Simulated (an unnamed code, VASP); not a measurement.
**GaAs in two plane-wave programs**

Wanted: the spread between two codes on one cell, functional and k mesh. The cell is taken from a series of runs on this material, whose earlier steps may have relaxed, scaled, displaced or heated it; both programs get it as it stands.

Main program and level: unnamed code; plane waves, with VASP 6.6.1 beside it; PBE.

**1. The structure**

It takes space group I-4m2 (No. 119, tetragonal). Conventional cell: a = 4.115 Å, b = 4.115 Å, c = 5.516 Å, α = 90.00°, β = 90.00°, γ = 90.00°. Ga has 4 As at 2.48 Å nearest. Nearest to As lie 4 Ga at 2.48 Å. Farther neighbours are not listed.

**2. VASP: zone-centre phonons, PBE, pair 1**

Second derivatives magnify differences that forces hide, and they need a tight electronic threshold.

Lines of VASP's logs that name or quote its potential files are left out.

Contents of INCAR:

```
SYSTEM = GaAs
PREC = Accurate
ENCUT = 500
EDIFF = 1E-08
NELM = 120
ISMEAR = 0
SIGMA = 0.02
LREAL = .FALSE.
ALGO = Normal
GGA = PE
NBANDS = 15
LORBIT = 11
LWAVE = .FALSE.
LCHARG = .FALSE.
ISIF = 2
IBRION = 8
LASPH = .TRUE.
GGA_COMPAT = .FALSE.
KPAR = 2
```

Contents of POSCAR:

```
GaAs
1.0
    0.0000000000      2.9096623175      2.7580292932
    2.9096623175      0.0000000000      2.7580292932
    2.9096623175      2.9096623175      0.0000000000
Ga As
1 1
Direct
    0.0000000000      0.0000000000      0.0000000000
    0.7500000000      0.7500000000      0.7500000000
```

Contents of KPOINTS:

```
Automatic mesh
0
Gamma
12 12 12
0 0 0
```

PAW data sets: Ga_d and As (PBE family, release 64).

Started as:

```bash
> mpirun -np 2 vasp_std
```

Numbers of over 12 decimals in the logs are rounded to 6 here.

The program printed:

```text
[banner, memory and clock lines left out]
running    2 mpi-ranks, on    1 nodes
 distrk:  each k-point on    1 cores,    2 groups
 distr:  one band on    1 cores,    1 groups

 POSCAR found type information on POSCAR GaAs
 POSCAR found :  2 types and       2 ions
 LDA part: xc-table for (Slater+PW92), standard interpolation
 POSCAR, INCAR and KPOINTS ok, starting setup
 FFT: planning ... GRIDC
 FFT: planning ... GRID_SOFT
 FFT: planning ... GRID
 WAVECAR not read
 entering main loop
       N       E                     dE             d eps       ncg     rms          rms(c)
DAV:   1     0.810252877993E+02    0.81025E+02   -0.88487E+03  4960   0.160E+03
DAV:   2    -0.200469670813E+01   -0.83030E+02   -0.79600E+02  5471   0.309E+02
DAV:   3    -0.830974053751E+01   -0.63050E+01   -0.62825E+01  6094   0.683E+01
DAV:   4    -0.841023978923E+01   -0.10050E+00   -0.10048E+00  5920   0.958E+00
DAV:   5    -0.841171029168E+01   -0.14705E-02   -0.14705E-02  6320   0.103E+00    0.280E+00
DAV:   6    -0.827467269026E+01    0.13704E+00   -0.22490E-01  7605   0.815E+00    0.168E+00
DAV:   7    -0.825690131101E+01    0.17771E-01   -0.61081E-02  6215   0.182E+00    0.558E-01
DAV:   8    -0.825770489289E+01   -0.80358E-03   -0.98941E-03  6087   0.118E+00    0.974E-02
DAV:   9    -0.825809840561E+01   -0.39351E-03   -0.95695E-04  5933   0.388E-01    0.527E-02
DAV:  10    -0.825816109437E+01   -0.62689E-04   -0.68767E-05  6565   0.830E-02    0.284E-02
DAV:  11    -0.825821233854E+01   -0.51244E-04   -0.74908E-05  5618   0.660E-02    0.351E-03
DAV:  12    -0.825821269212E+01   -0.35358E-06   -0.12147E-06  6199   0.154E-02    0.144E-03
DAV:  13    -0.825821306240E+01   -0.37028E-06   -0.51477E-07  5884   0.527E-03    0.612E-04
DAV:  14    -0.825821305724E+01    0.51614E-08   -0.90025E-09  4945   0.107E-03
   1 F= -.82582131E+01 E0= -.82582128E+01  d E =-.492771E-06
 Linear response reoptimize wavefunctions to high precision
DAV:   1    -0.825821308995E+01   -0.32710E-07   -0.35112E-09  5736   0.524E-04
DAV:   2    -0.825821308995E+01   -0.13642E-11   -0.82183E-11  3922   0.717E-05
 Linear response DOF=           4
 Linear response progress:
  Degree of freedom:   1/  4
       N       E                     dE             d eps       ncg     rms          rms(c)
RMM:   1    -0.164593755244E+00   -0.16459E+00    0.64635E-02 18112   0.794E+00
RMM:   2    -0.163272076640E+00    0.13217E-02   -0.24875E-02 27527   0.135E+00    0.414E-02
RMM:   3    -0.163526932708E+00   -0.25486E-03   -0.33310E-03 28810   0.400E-01    0.269E-02
RMM:   4    -0.163340326700E+00    0.18661E-03   -0.14128E-03 30421   0.177E-01    0.890E-03
RMM:   5    -0.163340279246E+00    0.47453E-07   -0.53389E-05 30030   0.455E-02    0.400E-03
RMM:   6    -0.163352653251E+00   -0.12374E-04   -0.64966E-06 28886   0.180E-02    0.536E-04
RMM:   7    -0.163352641966E+00    0.11285E-07   -0.18115E-06 29841   0.738E-03    0.305E-04
RMM:   8    -0.163356012185E+00   -0.33702E-05   -0.53852E-07 28654   0.318E-03    0.701E-05
RMM:   9    -0.163356364983E+00   -0.35280E-06   -0.13169E-07 29859   0.134E-03    0.308E-05
RMM:  10    -0.163356712709E+00   -0.34773E-06   -0.96830E-08 29557   0.616E-04    0.128E-05
RMM:  11    -0.163356745204E+00   -0.32495E-07   -0.40797E-08 28395   0.285E-04    0.354E-06
RMM:  12    -0.163356752174E+00   -0.69707E-08   -0.15031E-08 30102   0.139E-04    0.419E-06
 first order change of Fermi-energy  -0.12099E-06
 force on displaced ion       1 direction 1 :  -8.752   0.000   0.000
 Linear response progress:
  Degree of freedom:   2/  4
       N       E                     dE             d eps       ncg     rms          rms(c)
RMM:   1    -0.164073041133E+00   -0.16407E+00    0.90537E-02 10633   0.805E+00
RMM:   2    -0.163086427845E+00    0.98661E-03   -0.25026E-02 15915   0.133E+00    0.418E-02
RMM:   3    -0.163236555598E+00   -0.15013E-03   -0.38124E-03 16675   0.421E-01    0.259E-02
RMM:   4    -0.163075835271E+00    0.16072E-03   -0.19726E-03 17732   0.194E-01    0.943E-03
RMM:   5    -0.163059461905E+00    0.16373E-04   -0.54836E-05 17498   0.457E-02    0.420E-03
RMM:   6    -0.163071931134E+00   -0.12469E-04   -0.62777E-06 16808   0.180E-02    0.595E-04
RMM:   7    -0.163069460015E+00    0.24711E-05   -0.14279E-06 17337   0.724E-03    0.348E-04
RMM:   8    -0.163072253747E+00   -0.27937E-05   -0.35095E-07 16698   0.319E-03    0.887E-05
RMM:   9    -0.163072958163E+00   -0.70442E-06   -0.10077E-07 17328   0.135E-03    0.327E-05
RMM:  10    -0.163073626827E+00   -0.66866E-06   -0.42074E-08 17490   0.630E-04    0.125E-05
RMM:  11    -0.163073612551E+00    0.14276E-07   -0.10912E-08 16631   0.288E-04    0.232E-06
RMM:  12    -0.163073606562E+00    0.59892E-08   -0.76071E-09 17717   0.139E-04    0.320E-06
 first order change of Fermi-energy   0.11487E-03
 force on displaced ion       1 direction 3 :   0.000   0.000  -8.645
 Linear response progress:
  Degree of freedom:   3/  4
       N       E                     dE             d eps       ncg     rms          rms(c)
RMM:   1    -0.443608877166E-01   -0.44361E-01    0.64223E-02 32243   0.145E+00
RMM:   2    -0.435594460113E-01    0.80144E-03   -0.38307E-03 25548   0.375E-01    0.802E-02
RMM:   3    -0.435940117159E-01   -0.34566E-04   -0.28437E-04 28838   0.118E-01    0.455E-02
RMM:   4    -0.438678853043E-01   -0.27387E-03   -0.53080E-05 29029   0.538E-02    0.440E-03
RMM:   5    -0.438786089301E-01   -0.10724E-04   -0.43564E-06 29640   0.149E-02    0.236E-03
RMM:   6    -0.438653278733E-01    0.13281E-04   -0.82620E-07 28212   0.537E-03    0.516E-04
RMM:   7    -0.438654364462E-01   -0.10857E-06   -0.10700E-07 29328   0.192E-03    0.196E-04
RMM:   8    -0.438648938395E-01    0.54261E-06   -0.23341E-08 28169   0.800E-04    0.474E-05
RMM:   9    -0.438648211082E-01    0.72731E-07   -0.49364E-09 28507   0.299E-04    0.755E-06
RMM:  10    -0.438647617994E-01    0.59309E-07   -0.28262E-09 29196   0.112E-04    0.395E-06
RMM:  11    -0.438647687605E-01   -0.69611E-08   -0.26935E-09 28787   0.451E-05    0.154E-06
 first order change of Fermi-energy   0.96611E-04
 force on displaced ion       2 direction 1 :  -8.766  -0.000  -0.000
 Linear response progress:
  Degree of freedom:   4/  4
       N       E                     dE             d eps       ncg     rms          rms(c)
RMM:   1    -0.440492902490E-01   -0.44049E-01    0.62086E-02 18295   0.142E+00
RMM:   2    -0.434079546588E-01    0.64134E-03   -0.39158E-03 15018   0.358E-01    0.763E-02
RMM:   3    -0.433820576811E-01    0.25897E-04   -0.32306E-04 16875   0.114E-01    0.435E-02
RMM:   4    -0.436123734701E-01   -0.23032E-03   -0.51093E-05 16821   0.530E-02    0.430E-03
RMM:   5    -0.436270026198E-01   -0.14629E-04   -0.42438E-06 17001   0.146E-02    0.220E-03
RMM:   6    -0.436182583608E-01    0.87443E-05   -0.74865E-07 16543   0.533E-03    0.578E-04
RMM:   7    -0.436163359290E-01    0.19224E-05   -0.98841E-08 17014   0.194E-03    0.128E-04
RMM:   8    -0.436160889319E-01    0.24700E-06   -0.19866E-08 16730   0.767E-04    0.480E-05
RMM:   9    -0.436159824440E-01    0.10649E-06   -0.18472E-09 16852   0.298E-04    0.848E-06
RMM:  10    -0.436159169792E-01    0.65465E-07   -0.50264E-10 16844   0.107E-04    0.414E-06
RMM:  11    -0.436159247568E-01   -0.77776E-08   -0.30629E-11 16656   0.428E-05    0.131E-06
 first order change of Fermi-energy   0.75194E-03
 force on displaced ion       2 direction 3 :   0.000   0.000  -8.689
 Linear response finished
```

From OUTCAR (step 2):

```text
ion  position               nearest neighbor table
   1  0.000  0.000  0.000-   2 2.48   2 2.48   2 2.48   2 2.48
   2  0.750  0.750  0.750-   1 2.48   1 2.48   1 2.48   1 2.48

  LATTYP: Found a body centered tetragonal cell.
 ALAT       =     4.1148839113
 C/A-ratio  =     1.3405137800

 Subroutine GETGRP returns: Found  8 space group operations
 (whereof  8 operations were pure point group operations)

The static configuration has the point symmetry D_2d.

 Found    163 irreducible k-points:

   k-points           NKPTS =    163   k-points in BZ     NKDIM =    163   number of bands    NBANDS=     15

   dimension x,y,z NGX =    30 NGY =   30 NGZ =   30
   dimension x,y,z NGXF=    60 NGYF=   60 NGZF=   60

   ENCUT  =  500.0 eV  36.75 Ry    6.06 a.u.   7.31  7.31  7.50*2*pi/ulx,y,z

   NELECT =      18.0000    total number of electrons

 k-points in reciprocal lattice and weights: Automatic mesh
   0.00000000  0.00000000  0.00000000       0.001
   0.08333333 -0.00000000  0.00000000       0.005
   0.16666667 -0.00000000  0.00000000       0.005
   0.25000000 -0.00000000  0.00000000       0.005
   0.33333333 -0.00000000  0.00000000       0.005
   0.41666667 -0.00000000  0.00000000       0.005
   0.50000000 -0.00000000  0.00000000       0.002
   0.08333333  0.08333333  0.00000000       0.001
   0.16666667  0.08333333  0.00000000       0.005
[...]
-0.33333333  0.16666667  0.50000000       0.002
  -0.25000000  0.25000000  0.50000000       0.001

 average (electrostatic) potential at core
       1 -66.6569       2 -50.6060

  Total        0.0463624      0.0463624      0.8608727      0.0000000     -0.0000000      0.0000000
  in kB        1.5906065      1.5906065     29.5348984      0.0000000     -0.0000000      0.0000000
  external PRESSURE =      10.9053705 kB  Pullay stress =       0.0000000 kB

  energy-cutoff  :      500.00
  volume of cell :       46.70
      direct lattice vectors                 reciprocal lattice vectors
     0.000000000  2.909662318  2.758029293    -0.171841247  0.171841247  0.181288865
     2.909662318  0.000000000  2.758029293     0.171841247 -0.171841247  0.181288865
     2.909662318  2.909662318  0.000000000     0.171841247  0.171841247 -0.181288865

 POSITION                                       TOTAL-FORCE (eV/Angst)
 -----------------------------------------------------------------------------------
      0.00000      0.00000      0.00000         0.000000      0.000000     -0.000000
      4.36449      4.36449      4.13704        -0.000000     -0.000000      0.000000
 -----------------------------------------------------------------------------------
    total drift:                                0.000000      0.000000     -0.000001

 Eigenvectors and eigenvalues of the dynamical matrix
 ----------------------------------------------------

   1 f  =    7.698931 THz    48.373808 2PiTHz  256.808686 cm-1    31.840205 meV
             X         Y         Z           dx          dy          dz
      0.000000  0.000000  0.000000    -0.000000    0.719421    0.000000
      4.364493  4.364493  4.137044     0.000000   -0.694574   -0.000000

   2 f  =    7.698931 THz    48.373808 2PiTHz  256.808686 cm-1    31.840205 meV
             X         Y         Z           dx          dy          dz
      0.000000  0.000000  0.000000     0.719421   -0.000000   -0.000000
      4.364493  4.364493  4.137044    -0.694574   -0.000000   -0.000000

   3 f  =    7.658122 THz    48.117398 2PiTHz  255.447443 cm-1    31.671432 meV
             X         Y         Z           dx          dy          dz
      0.000000  0.000000  0.000000     0.000000   -0.000000    0.718832
      4.364493  4.364493  4.137044    -0.000000    0.000000   -0.695184

   4 f/i=    0.003117 THz     0.019586 2PiTHz    0.103980 cm-1     0.012892 meV
             X         Y         Z           dx          dy          dz
      0.000000  0.000000  0.000000    -0.131191   -0.682072    0.000000
      4.364493  4.364493  4.137044    -0.135884   -0.706472    0.000000

   5 f/i=    0.003117 THz     0.019586 2PiTHz    0.103980 cm-1     0.012892 meV
             X         Y         Z           dx          dy          dz
      0.000000  0.000000  0.000000     0.682072   -0.131191    0.000000
      4.364493  4.364493  4.137044     0.706472   -0.135884    0.000000

   6 f/i=    0.009599 THz     0.060313 2PiTHz    0.320190 cm-1     0.039698 meV
             X         Y         Z           dx          dy          dz
      0.000000  0.000000  0.000000    -0.000000   -0.000000   -0.695184
      4.364493  4.364493  4.137044     0.000000   -0.000000   -0.718832

 ELASTIC MODULI CONTR FROM IONIC RELAXATION (kBar)
 Direction    XX          YY          ZZ          XY          YZ          ZX
 --------------------------------------------------------------------------------
 XX           0.0000      0.0000      0.0000      0.0000      0.0000      0.0000
 YY           0.0000      0.0000      0.0000      0.0000      0.0000      0.0000
 ZZ           0.0000      0.0000      0.0000      0.0000      0.0000      0.0000
 XY           0.0000      0.0000      0.0000   -171.6852      0.0000      0.0000
 YZ           0.0000      0.0000      0.0000      0.0000   -164.3938     -0.0000
 ZX           0.0000      0.0000      0.0000      0.0000     -0.0000   -146.8305
 --------------------------------------------------------------------------------
```

**3. The unnamed code: zone-centre phonons, PBE, pair 1**

The unnamed code runs on its PAW soft_1 files.

The same cell, functional, mesh and smearing now go to the unnamed code, which takes its cutoff from its data sets.

Contents of input.yaml:

```yaml
crystal:
  lattice:
    - [0.0, 2.9096623175, 2.7580292932]
    - [2.9096623175, 0.0, 2.7580292932]
    - [2.9096623175, 2.9096623175, 0.0]
  atoms:
    - { symbol: Ga, position: [0.0, 0.0, 0.0] }
    - { symbol: As, position: [0.75, 0.75, 0.75] }
kpoints:
  mp_grid: { grid: [12, 12, 12] }
hamiltonian:
  xc: pbe
  pseudopotentials: { kind: paw, paw: { folder: soft_1 } }
scf:
  occupations: { method: gaussian, width: 0.02 }
output:
  eigenvalues: true
phonons:
  method: dfpt
```

Started as:

```bash
> dft run input.yaml --threads 4 --pin off --max-ram 10240MiB --backend cpu --events-out ev --progress --plain --runs-dir out
```

The program printed:

```text
zone centre: on kpoints.mp_grid the ground state, and the responses unless they are solved on pairs of k-points, stand on 280 of the mesh's 1728 k-points, reduced under 4 symmetry operations, with k and −k counted as one. Each operation leaves every solved displacement unchanged or reverses it
Engine: dft, aarch64-unknown-linux-gnu
Pseudopotentials: kind: paw
Pseudopotential: Ga, paw, valence charge 13, recommended cutoff 420 eV (normal), soft_1/Ga.paw
Pseudopotential: As, paw, valence charge 15, recommended cutoff 420 eV (normal), soft_1/As.paw
Functional definition: PBE
  parameter kappa = 0.804
  parameter beta = 0.066725
  exchange = pbe_x(kappa = kappa, mu = beta*pi^2/3)
  correlation = pbe_c(beta = beta)
Crystal: 2 atoms, lattice volume = 46.700 Å³
Basis set: ecut = 420 eV, 925 PW (Γ), exchange–correlation on 60×60×60 points (8 copies of the dense FFT grid, shifted against one another)
Bands: 18, of which v1, the nominal top of the filled ones, is band 14 counted from 1 (13 counted from 0)
Symmetry: 8 space group operations
k-points: 280 of 1728 (irreducible under 4 space group operations, time reversal used)
Non-local potential: Ga, projectors of the file, l = 0: 2, l = 1: 2, l = 2: 3, l = 3: 1
Non-local potential: As, projectors of the file, l = 0: 2, l = 1: 2, l = 2: 3, l = 3: 1
PAW form: soft (Blöchl's): semilocal exchange-correlation on the pseudo side does not see the compensation charge
PAW one-centre angular grid: Ga, 590 points (default); XC on 64 Gauss nodes
PAW one-centre angular grid: As, 590 points (default); XC on 64 Gauss nodes
Initial density: superposition of atomic densities (chi_scale 0.1, normalization cell, long waves kept (reshape's long-wave potential 0.00 eV rms))
Initial wavefunctions: pseudopotential atomic-orbital guess
Functional: x = pbe(κ = 0.804, μ = 0.219515), c = pbe(β = 0.066725)
SCF iter   1: F=—  HF=-8639.938859 eV  |F-HF|=—  |Δ(HF+E_count)|=         —  Δρ=4.25e-2  dr2=4.65e-1  ethr=3.10e-3  ⟨swp⟩=6.0  Hψ=23976  notcnv=0
preconditioner: auto → none  [insulator: Δε(μ)=0.065 eV  Ē_g=15.568 eV  σ=0.020 eV  W_gap=0.98  n_scr=14 (ndim 8)  ℏωp=23.1 eV  f_vac=0.003  D(μ)=0.00/eV (n_scr^D=0)  ε∞_Penn≈3.2]
SCF iter   2: F=—  HF=-8639.869497 eV  |F-HF|=—  |Δ(HF+E_count)|=   6.94e-2  Δρ=1.81e-2  dr2=8.62e-2  ethr=1.66e-3  ⟨swp⟩=2.0  Hψ=8399  notcnv=0
SCF iter   3: F=—  HF=-8639.864367 eV  |F-HF|=—  |Δ(HF+E_count)|=   5.13e-3  Δρ=6.08e-3  dr2=1.06e-2  ethr=3.08e-4  ⟨swp⟩=2.0  Hψ=8682  notcnv=0
SCF iter   4: F=—  HF=-8639.855746 eV  |F-HF|=—  |Δ(HF+E_count)|=   8.62e-3  Δρ=8.88e-4  dr2=1.25e-4  ethr=3.78e-5  ⟨swp⟩=2.9  Hψ=9188  notcnv=0
SCF iter   5: F=—  HF=-8639.855830 eV  |F-HF|=—  |Δ(HF+E_count)|=   8.44e-5  Δρ=2.41e-4  dr2=2.01e-5  ethr=4.48e-7  ⟨swp⟩=2.0  Hψ=8961  notcnv=0
SCF iter   6: F=—  HF=-8639.855833 eV  |F-HF|=—  |Δ(HF+E_count)|=   2.39e-6  Δρ=7.07e-5  dr2=1.30e-6  ethr=7.18e-8  ⟨swp⟩=2.0  Hψ=8960  notcnv=0
SCF iter   7: F=—  HF=-8639.855833 eV  |F-HF|=—  |Δ(HF+E_count)|=   4.91e-8  Δρ=1.03e-5  dr2=3.66e-8  ethr=4.64e-9  ⟨swp⟩=2.0  Hψ=8960  notcnv=0
SCF iter   8: F=—  HF=-8639.855833 eV  |F-HF|=—  |Δ(HF+E_count)|=   5.95e-8  Δρ=2.61e-6  dr2=2.12e-9  ethr=1.31e-10  ⟨swp⟩=2.0  Hψ=8961  notcnv=0
SCF iter   9: F=—  HF=-8639.855833 eV  |F-HF|=—  |Δ(HF+E_count)|=   1.16e-9  Δρ=5.34e-7  dr2=1.11e-10  ethr=7.58e-12  ⟨swp⟩=2.0  Hψ=8961  notcnv=0
SCF iter  10: F=-8639.855833 eV  HF=-8639.855833 eV  |F-HF|=5.46e-12  |Δ(HF+E_count)|=  3.91e-10  Δρ=1.33e-8  dr2=6.36e-14  ethr=1.00e-12  ⟨swp⟩=6.0  Hψ=22821  notcnv=0
SCF 1 converged in 10 iterations: F = -8639.855833 eV  dr2 = 6.36e-14
  greatest PAW one-centre occupation: 0.999 electrons in one spin orbital (limit 2), on the As atom at site 1 (counted from 0), in its partial waves of l = 2
DFPT response loops at Γ: preconditioner auto → Kerker (q_TF=auto, 2.505 Å⁻¹) (partly filled bands, converged f_vac=0.086); β = 1.00, the filter's whole step (`scf.mixing.beta` (0.50) is not read by the response loops under this deck's `scf.mixing.preconditioner`; to damp them name `kerker` or `kerker_dos`, under which they read `scf.mixing.beta`, and type it under 1.00, their step now; both keys bind the ground state too); Broyden in place of MSR1
SCF converged after 10 iterations
Free energy (F): -8639.855833 eV
Harris-Foulkes:  -8639.855833 eV  (|F-HF|=5.46e-12)
Internal energy: -8639.855832 eV  (E = F + TS)
E sigma→0 (E₀):  -8639.855832 eV
Entropy (-TS):   -0.000001 eV (-0.000 meV/atom)
Fermi energy:    7.708026 eV
--- Per-component energies (eV) ---
  E_band       = -329.647271
  E_kinetic    = 208.999900
  E_local      = -3703.934953  (includes V_loc(G=0)·N_el)
  E_nonlocal   = -486.428212
  E_hartree    = 2150.022753
  E_xc         = -133.540543
  E_vxc        = -129.467513  (∫ρ·V_xc dr)
  E_paw        = -4004.704199  (= ΣΔE_a)
  E_vpaw       = -518.861758  (= ΣTr[D̂ρ^β])
  E_aug_tail   = -0.000235  (compensation charges beyond the density's cutoff)
  E_ewald      = -2670.270343
  E_smearing   = -0.000001  (= −TS)
  E_closure    = 0.000000  (closes the sum)
  Σ components = -8639.855833   (vs F -8639.855833, Δ=0.00e0)
--- Band table (eV; the first three rows and the last of 280) ---
  k-point 0: bands = [... 10 lower, -4.9976, 7.3981, 7.3981, 7.6721, 7.7440, 11.1442, 11.2875, 11.2875]
  k-point 1: bands = [... 10 lower, -4.9197, 6.2222, 7.2814, 7.4875, 8.6688, 11.2337, 11.4432, 11.4863]
  k-point 2: bands = [... 10 lower, -4.6928, 4.7865, 7.0048, 7.2570, 8.9817, 11.6466, 11.7753, 12.1659]
  k-point 279: bands = [... 10 lower, -2.5229, 1.0451, 4.7116, 4.7116, 8.8276, 8.8499, 17.4141, 17.4141]
--- Phonons (Γ-DFPT): 4 representative perturbations + reference, on 280 of 1728 k-points (Σ response iterations 12) ---
  k mesh reduced under 4 symmetry operations, with k and −k counted as one. Each operation leaves every solved displacement unchanged or reverses it
  ASR residual: 1.934e-5 → 0.000e0 eV/Å²; symmetrization residual: 6.726e-6 eV/Å²
  ASR residual per site (eV/Å²): 8.92e-6 1.93e-5
  Γ frequencies (cm⁻¹): 0.00 0.00 0.00 254.90 256.06 256.06
  non-analytic LO–TO correction: not included (Born effective charges unavailable; polar crystals: no LO–TO splitting at Γ)
```

It took 30 s on 4 threads of Arm Neoverse V2, shared host; peak memory 1 GiB.

**4. Comparison**

Known differences besides the potentials themselves: the data sets hold 28 valence electrons in the unnamed code (on its PAW soft_1 files) and 18 in VASP; the cutoff is 420 eV in the unnamed code and 500 eV in VASP. Total energies have different zeros and are not compared.

Both answers:

| quantity | unnamed code | VASP | difference |
| --- | --- | --- | --- |
| optical mode 1 (cm⁻¹) | 254.9 | 255.4 | -0.21 % |
| optical mode 2 to 3 (cm⁻¹) | 256.1 | 256.8 | -0.29 % |

Modes are paired by rising frequency, not by their patterns, so a pair may set unlike modes beside each other; they are those without the splitting of longitudinal modes.

(Continued in part 2 of 2.)

[Lines on the potential files, build, host, timing and source positions are cut from VASP's logs without a mark.]

[Logs are printed without paths, hosts, clocks, repeated set-up lines and the standing remarks that a program may print on its own settings, such as how far it seeks lower states.]

[Hosts, paths, dates, database ids (printed as entryN), source tags and the programs' standing remarks are cut or masked in the printed files.]

[VASP runs that did not converge can be left out without a line of their own.]
